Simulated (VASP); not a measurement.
# SrAg4Sb2 (R-3m) in VASP: further runs

The runs below take SrAg4Sb2 through single point, with PBEsol+D3(BJ).

All numbers are computed with VASP 6.6.1; they aren't measurements. Logs are shortened: lines on timing, memory, paths and dates and some standing lists are left out, and cuts for length are marked.

**1. The cell of the first run**

The structure is trigonal, space group R-3m (No. 166). Conventional cell: a = 4.660 Å, b = 4.660 Å, c = 24.605 Å, α = 90.00°, β = 90.00°, γ = 120.00°. Sr (site symmetry -3m) has 6 Sb at 3.32 Å and 8 Ag at 3.49 to 3.67 Å within 4.4 Å. Ag (site symmetry 3m) has 4 Sb at 2.77 to 3.11 Å and 9 Ag at 2.87 to 3.48 Å and 1 Sr at 3.49 Å within 3.7 Å. Ag (site symmetry 3m) has 3 Sb at 2.75 Å and 7 Ag at 2.87 to 3.48 Å and 3 Sr at 3.67 Å within 3.7 Å. Within 3.6 Å of Sb (site symmetry 3m) lie 7 Ag at 2.75 to 3.11 Å and 3 Sr at 3.32 Å.

**2. Single point, PBEsol+D3(BJ)**

INCAR

```
  PREC = Accurate
  ENCUT = 500
  EDIFF = 1E-6
  ISMEAR = -1
  SIGMA = 0.1
  LREAL = F
  LASPH = T
  NELM = 120
  ALGO = Normal
  ISIF = 2
  LWAVE = F
  LCHARG = T
  GGA = PS
  IVDW = 12
  LELF = T
  LVHAR = T
  NBANDS = 41
  GGA_COMPAT = F
```

KPOINTS

```
Automatic mesh
0
Gamma
  7 7 7
```

POSCAR

```
SrAg4Sb2
1.0
    2.3300193563      1.3452376879      8.2015658973
   -2.3300193563      1.3452376879      8.2015658973
    0.0000000000     -2.6904743928      8.2015658973
Sr Ag Sb
1 4 2
Direct
    0.0000000000      0.0000000000      0.0000000000
    0.1419300000      0.1419300000      0.1419300000
    0.8580700000      0.8580700000      0.8580700000
    0.4350200000      0.4350200000      0.4350200000
    0.5649800000      0.5649800000      0.5649800000
    0.2545710000      0.2545710000      0.2545710000
    0.7454290000      0.7454290000      0.7454290000
```

Potentials or basis: VASP PAW PBE potentials, release 64 (Sr_sv, Ag, Sb).

Run with:

```sh
$ cat potpaw_PBE.64/Sr_sv/POTCAR potpaw_PBE.64/Ag/POTCAR potpaw_PBE.64/Sb/POTCAR > POTCAR
$ mpirun -np 1 vasp_std > vasp.out
```

OUTCAR:

```text
PREC = Accurate
   ENCUT = 500
   EDIFF = 1E-6
   ISMEAR = -1
   LREAL = F
   LASPH = T
   NELM = 120
   ISIF = 2
   GGA = PS
   IVDW = 12
 IVDW          = 12

 ion  position               nearest neighbor table
   1  0.000  0.000  0.000-   7 3.32   6 3.32   7 3.32   7 3.32   6 3.32   6 3.32   3 3.49   2 3.49
                             4 3.67   5 3.67   4 3.67   5 3.67   4 3.67   5 3.67
   2  0.142  0.142  0.142-   6 2.77   4 2.87   4 2.87   4 2.87   3 2.95   3 2.95   3 2.95   7 3.11
                             7 3.11   7 3.11   5 3.48   5 3.48   5 3.48   1 3.49
   3  0.858  0.858  0.858-   7 2.77   5 2.87   5 2.87   5 2.87   2 2.95   2 2.95   2 2.95   6 3.11
                             6 3.11   6 3.11   4 3.48   4 3.48   4 3.48   1 3.49
   4  0.435  0.435  0.435-   7 2.75   7 2.75   7 2.75   2 2.87   2 2.87   2 2.87   5 3.20   3 3.48
                             3 3.48   3 3.48   1 3.67   1 3.67   1 3.67
   5  0.565  0.565  0.565-   6 2.75   6 2.75   6 2.75   3 2.87   3 2.87   3 2.87   4 3.20   2 3.48
                             2 3.48   2 3.48   1 3.67   1 3.67   1 3.67
   6  0.255  0.255  0.255-   5 2.75   5 2.75   5 2.75   2 2.77   3 3.11   3 3.11   3 3.11   1 3.32
                             1 3.32   1 3.32
   7  0.745  0.745  0.745-   4 2.75   4 2.75   4 2.75   3 2.77   2 3.11   2 3.11   2 3.11   1 3.32
                             1 3.32   1 3.32

  LATTYP: Found a trigonal (rhomboedric) cell.
 ALAT       =     8.6315895295
 COS(alpha) =     0.8542637707

  Lattice vectors:

 A1 = (   2.3300193563,   1.3452376879,   8.2015658973)
 A2 = (  -2.3300193563,   1.3452376879,   8.2015658973)
 A3 = (   0.0000000000,  -2.6904743928,   8.2015658973)

Analysis of symmetry for initial positions (statically):
=====================================================================
 Subroutine PRICEL returns:
 Original cell was already a primitive cell.

 Routine SETGRP: Setting up the symmetry group for a
 trigonal (rhombohedral) supercell.

 Subroutine GETGRP returns: Found 12 space group operations
 (whereof 12 operations were pure point group operations)
 out of a pool of 12 trial point group operations.

The static configuration has the point symmetry D_3d.

Analysis of symmetry for dynamics (positions and initial velocities):
=====================================================================
 Subroutine PRICEL returns:
 Original cell was already a primitive cell.

 Routine SETGRP: Setting up the symmetry group for a
 trigonal (rhombohedral) supercell.

 Subroutine GETGRP returns: Found 12 space group operations
 (whereof 12 operations were pure point group operations)
 out of a pool of 12 trial point group operations.

[... 116 lines left out ...]
   ISIF   =      2    stress and relaxation
   ISYM   =      2    0-nonsym 1-usesym 2-fastsym
   POTIM  = 0.5000    time-step for ionic-motion
   TEBEG  =    0.0;   TEEND  =   0.0 temperature during run
   PSTRESS=    0.0 pullay stress
   NELECT =      64.0000    total number of electrons
   NUPDOWN=      -1.0000    fix difference up-down
   EMIN   =  10.00;   EMAX   =-10.00  energy-range for DOS
   EFERMI =   0.00;   METHOD = LEGACY
   ISMEAR =    -1;   SIGMA  =   0.10  broadening in eV -4-tet -1-fermi 0-gaus
   EFERMI_NEDOS =   21; number of points for ismear=-14 and -15
   IALGO  =     38    algorithm
   IMIX   =      4    mixing-type and parameters
     AMIX     =   0.40;   BMIX     =  1.00
     AMIX_MAG =   1.60;   BMIX_MAG =  1.00
  volume/ion in A,a.u.               =      22.03       148.70
  Fermi-wavevector in a.u.,A,eV,Ry     =   1.221048  2.307446 20.285711  1.490958
  Thomas-Fermi vector in A             =   2.356244
   LORBIT       =      0    0 simple, 1 ext, 2 COOP (PROOUT), +10 PAW based schemes
   GGA     = PS    functional components
   LHFCALC =     F    Hartree Fock is set to
   AEXX    =    0.0000 exact exchange contribution
   IVDW    =    12    specifies the selected vdW correction
   LEPSILON=     F    determine dielectric tensor
   LRPA    =     F    only Hartree local field effects (RPA)
 non-spin polarized calculation
  energy-cutoff  :      500.00
  volume of cell :      154.24
 maximum number of plane-waves:      3963
   NGX = 31   NGY = 31   NGZ = 31

 number of electron      64.0000001 magnetization

 Free energy of the ion-electron system (eV)
  ---------------------------------------------------
  ext. energy  EPLUGINS =         0.00000000
  ---------------------------------------------------
  free energy    TOTEN  =       -26.40577270 eV

  energy without entropy =      -26.36669578  energy(sigma->0) =      -26.38623424

 E-fermi :   7.4608     XC(G=0): -10.9431

 val. band max:        7.4249986480   @ k =   0.1429  -0.0000   0.0000
 cond. band min:       7.4783212892   @ k =  -0.2857  -0.4286   0.1429
 fundamental gap:      0.0533226412
 Fermi energy:         7.4608117232

 k-point     1 :       0.0000    0.0000    0.0000
  band No.  band energies     occupation
      1     -28.0289      2.00000
      2     -10.1820      2.00000
      3     -10.0810      2.00000
      4     -10.0810      2.00000
      5      -3.5387      2.00000
      6      -2.7618      2.00000
[... 1045 lines left out ...]
     40      11.5796      0.00000
     41      12.3581      0.00000

 [... further k-points ...]

------------------------ aborting loop because EDIFF is reached ----------------------------------------

 Edisp (eV)   -3.49729

 E8    (eV) :    -2.4068

  FORCE on cell =-STRESS in cart. coord.  units (eV):
  Direction    XX          YY          ZZ          XY          YZ          ZX
  --------------------------------------------------------------------------------------
  -------------------------------------------------------------------------------------
  Total      -2.21324    -2.21324    -1.80974     0.00000    -0.00000     0.00000
  in kB     -22.98963   -22.98963   -18.79833     0.00000    -0.00000     0.00000
  external pressure =      -21.59 kB  Pullay stress =        0.00 kB

 VOLUME and BASIS-vectors are now :
 -----------------------------------------------------------------------------
  energy-cutoff  :      500.00
  volume of cell :      154.24
      direct lattice vectors                 reciprocal lattice vectors
     2.330019356  1.345237688  8.201565897     0.214590492  0.123893873  0.040642640
    -2.330019356  1.345237688  8.201565897    -0.214590492  0.123893873  0.040642640
     0.000000000 -2.690474393  8.201565897     0.000000000 -0.247787746  0.040642655

 POSITION                                       TOTAL-FORCE (eV/Angst)
 -----------------------------------------------------------------------------------
      0.00000      0.00000      0.00000         0.000000      0.000000      0.000000
      0.00000      0.00000      3.49214         0.000000     -0.000000     -0.005981
      0.00000      0.00000     21.11255         0.000000      0.000000      0.005981
      0.00000      0.00000     10.70354         0.000000      0.000000      0.064382
      0.00000      0.00000     13.90116         0.000000     -0.000000     -0.064382
      0.00000      0.00000      6.26364         0.000000      0.000000      0.213446
      0.00000      0.00000     18.34106         0.000000     -0.000000     -0.213446
 -----------------------------------------------------------------------------------
    total drift:                               -0.000000      0.000000      0.000000

  FREE ENERGIE OF THE ION-ELECTRON SYSTEM (eV)
  ---------------------------------------------------
  free  energy   TOTEN  =       -29.9030648388 eV

  energy  without entropy=      -29.8639879169  energy(sigma->0) =      -29.88352638
```

OSZICAR:

```text
N       E                     dE             d eps       ncg     rms          rms(c)
DAV:   1     0.395937608838E+03    0.39594E+03   -0.29092E+04  3608   0.141E+03
DAV:   2    -0.113975506260E+02   -0.40734E+03   -0.38935E+03  3938   0.311E+02
DAV:   3    -0.281986751871E+02   -0.16801E+02   -0.16464E+02  4459   0.618E+01
DAV:   4    -0.288057238600E+02   -0.60705E+00   -0.60520E+00  5501   0.889E+00
DAV:   5    -0.288109763775E+02   -0.52525E-02   -0.52500E-02  4460   0.879E-01    0.238E+01
DAV:   6    -0.264592147042E+02    0.23518E+01   -0.11157E+01  4152   0.255E+01    0.138E+01
DAV:   7    -0.264318488078E+02    0.27366E-01   -0.10748E+00  3964   0.592E+00    0.547E+00
DAV:   8    -0.264099638968E+02    0.21885E-01   -0.32079E-02  4952   0.861E-01    0.177E+00
DAV:   9    -0.264056561141E+02    0.43078E-02   -0.95895E-03  4347   0.663E-01    0.232E-01
DAV:  10    -0.264057525842E+02   -0.96470E-04   -0.54706E-04  4709   0.108E-01    0.834E-02
DAV:  11    -0.264057682401E+02   -0.15656E-04   -0.60892E-05  5863   0.386E-02    0.283E-02
DAV:  12    -0.264057724343E+02   -0.41942E-05   -0.12823E-05  4180   0.214E-02    0.143E-02
DAV:  13    -0.264057727009E+02   -0.26662E-06   -0.12709E-06  2280   0.818E-03
   1 F= -.29903065E+02 E0= -.29883526E+02  d E =-.390769E-01
```

Wall time 9.7 min (1 thread of Intel Xeon Platinum 8488C (Sapphire Rapids), shared host); peak memory 0.68 GiB.

Results:

| Item | Value |
| --- | --- |
| Free energy | -29.9031 eV |
| Pressure | -2.2 GPa |
| Largest force | 0.213 eV/Å |
| Band gap on the k mesh | zero (bands 32 and 33 overlap by 0.95 eV) |
| Dispersion energy per atom | -0.500 eV |

Forces in eV/Å, atoms in the order of the input:
```
Sr   0.000  0.000  0.000
Ag   0.000  0.000 -0.006
Ag   0.000  0.000  0.006
Ag   0.000  0.000  0.064
Ag   0.000  0.000 -0.064
Sb   0.000  0.000  0.213
Sb   0.000  0.000 -0.213
```

Caveat: three body term missing; the PAW data sets were made with another functional, which shifts forces and pressure a little; spin-orbit coupling is left out, which moves the levels of the heavy elements.

**3. Single point, PBEsol+D3(BJ)**

This run uses another cell than the first one, of 22.73 Å³/atom.

INCAR

```
PREC = Accurate
ENCUT = 500
EDIFF = 1E-6
ISMEAR = -1
SIGMA = 0.1
LREAL = F
LASPH = T
NELM = 120
ALGO = Normal
ISIF = 2
LWAVE = F
LCHARG = F
GGA = PS
IVDW = 12
NBANDS = 41
GGA_COMPAT = F
```

KPOINTS

```
regular mesh
0
Gamma
  7 7 7
```

Edit POSCAR of step 2 so:

```diff
@@ -2,5 +2,5 @@
 1.0
-    2.3300193563      1.3452376879      8.2015658973
-   -2.3300193563      1.3452376879      8.2015658973
-    0.0000000000     -2.6904743928      8.2015658973
+    2.3542921381      1.3592515890      8.2870050242
+   -2.3542921381      1.3592515890      8.2870050242
+    0.0000000000     -2.7185021848      8.2870050242
 Sr Ag Sb
```

Potentials or basis: VASP PAW PBE potentials, release 64 (Sr_sv, Ag, Sb).

Run with:

```sh
$ cat potpaw_PBE.64/Sr_sv/POTCAR potpaw_PBE.64/Ag/POTCAR potpaw_PBE.64/Sb/POTCAR > POTCAR
$ mpirun -np 1 vasp_std > vasp.out
```

Wall time 7.6 min (1 thread of Intel Xeon Platinum 8488C (Sapphire Rapids), shared host); peak memory 0.68 GiB.

The run converged. Its results:

```yaml
Free_energy: -29.8052 eV
Pressure: -4.3 GPa
Largest_force: 0.072 eV/Å
Band_gap_on_the_k_mesh: zero (bands 32 and 33 overlap by 0.85 eV)
Dispersion_energy_per_atom: -0.484 eV
```

Forces on the atoms (eV/Å):
```
Sr   0.000  0.000  0.000
Ag   0.000  0.000  0.031
Ag   0.000  0.000 -0.031
Ag   0.000  0.000  0.072
Ag   0.000  0.000 -0.072
Sb   0.000  0.000  0.041
Sb   0.000  0.000 -0.041
```

Stress tensor (GPa, compression positive):
```
-4.52  0.00  0.00
 0.00 -4.52  0.00
 0.00  0.00 -3.73
```

Levels at points of the mesh, in eV from the Fermi level:
| k point | band 29 | band 30 | band 31 | band 32 | band 33 | band 34 | band 35 | band 36 |
| --- | --- | --- | --- | --- | --- | --- | --- | --- |
| (0.00, 0.00, 0.00) | -0.40 | -0.40 | 0.05 | 0.53 | 0.53 | 0.96 | 1.45 | 2.25 |

Caveat: three body term missing; the cell stands under tension; the PAW data sets were made with another functional, which shifts forces and pressure a little; spin-orbit coupling is left out, which moves the levels of the heavy elements.

**4. Single point, PBEsol+D3(BJ)**

This run uses another cell than the first one, of 23.43 Å³/atom.

INCAR

```
SYSTEM = SrAg4Sb2
ALGO = Normal
EDIFF = 1E-6
ENCUT = 500
GGA = PS
GGA_COMPAT = .False.
ISIF = 2
ISMEAR = -1
IVDW = 12
LASPH = .True.
LCHARG = .True.
LELF = .True.
LREAL = .False.
LVHAR = .True.
LWAVE = .False.
NBANDS = 41
NELM = 120
PREC = Accurate
SIGMA = 0.1
```

KPOINTS

```
k-points
0
Gamma
  7 7 7
  0 0 0
```

Edit POSCAR of step 3 so:

```diff
@@ -2,5 +2,5 @@
 1.0
-    2.3542921381      1.3592515890      8.2870050242
-   -2.3542921381      1.3592515890      8.2870050242
-    0.0000000000     -2.7185021848      8.2870050242
+    2.3780744765      1.3729823324      8.3707178116
+   -2.3780744765      1.3729823324      8.3707178116
+    0.0000000000     -2.7459636615      8.3707178116
 Sr Ag Sb
```

Run with:

```sh
$ cat potpaw_PBE.64/Sr_sv/POTCAR potpaw_PBE.64/Ag/POTCAR potpaw_PBE.64/Sb/POTCAR > POTCAR
$ mpirun -np 1 vasp_std > vasp.out
```

Run time: 7.3 min. Hardware: 1 thread of Intel Xeon Platinum 8488C (Sapphire Rapids), shared host; peak memory 0.7 GiB.

The run converged. Its results:

```yaml
Free_energy: -29.6498 eV
Pressure: -6.0 GPa
Largest_force: 0.111 eV/Å
Band_gap_on_the_k_mesh: zero (bands 32 and 33 overlap by 0.76 eV)
Dispersion_energy_per_atom: -0.469 eV
```

Forces in eV/Å, atoms in the order of the input:
```
Sr   0.000  0.000  0.000
Ag   0.000  0.000  0.060
Ag   0.000  0.000 -0.060
Ag   0.000  0.000  0.074
Ag   0.000  0.000 -0.074
Sb   0.000  0.000 -0.111
Sb   0.000  0.000  0.111
```

Stress tensor (GPa, compression positive):
```
-6.32  0.00  0.00
 0.00 -6.32  0.00
 0.00  0.00 -5.24
```

Levels at points of the mesh, in eV from the Fermi level:
| k point | band 28 | band 29 | band 30 | band 31 | band 32 | band 33 | band 34 | band 35 | band 36 | band 37 |
| --- | --- | --- | --- | --- | --- | --- | --- | --- | --- | --- |
| (0.00, 0.00, 0.00) | -0.85 | -0.41 | -0.41 | -0.06 | 0.47 | 0.47 | 0.87 | 1.46 | 2.24 | 2.24 |

Caveat: three body term missing; the cell stands under tension; the PAW data sets were made with another functional, which shifts forces and pressure a little; spin-orbit coupling is left out, which moves the levels of the heavy elements.

**5. Summary**

```tsv
cell	gap on the mesh (eV)	pressure (GPa)	largest force (eV/Å)
a = 8.632 Å, angles 31.3°, 7 atoms	none	-2.2	0.21
a = 8.722 Å, angles 31.3°, 7 atoms	none	-4.3	0.07
a = 8.810 Å, angles 31.3°, 7 atoms	none	-6.0	0.11
```

Alike in all rows: task single point; level PBEsol+D3(BJ); potentials or basis VASP PAW PBE potentials, release 64 (Sr_sv, Ag, Sb); no spin polarisation; k mesh 7 × 7 × 7; cutoff (eV) 500; smearing fermi-dirac 0.1 eV.

Caveats: three body term missing; the PAW data sets were made with another functional, which shifts forces and pressure a little; spin-orbit coupling is left out, which moves the levels of the heavy elements; the cell stands under tension (at least some runs).

Total energies depend on the potentials used, so only differences within one code and one set of settings carry meaning.

The gap in the log of VASP goes by the Fermi energy; the results here count the filled bands.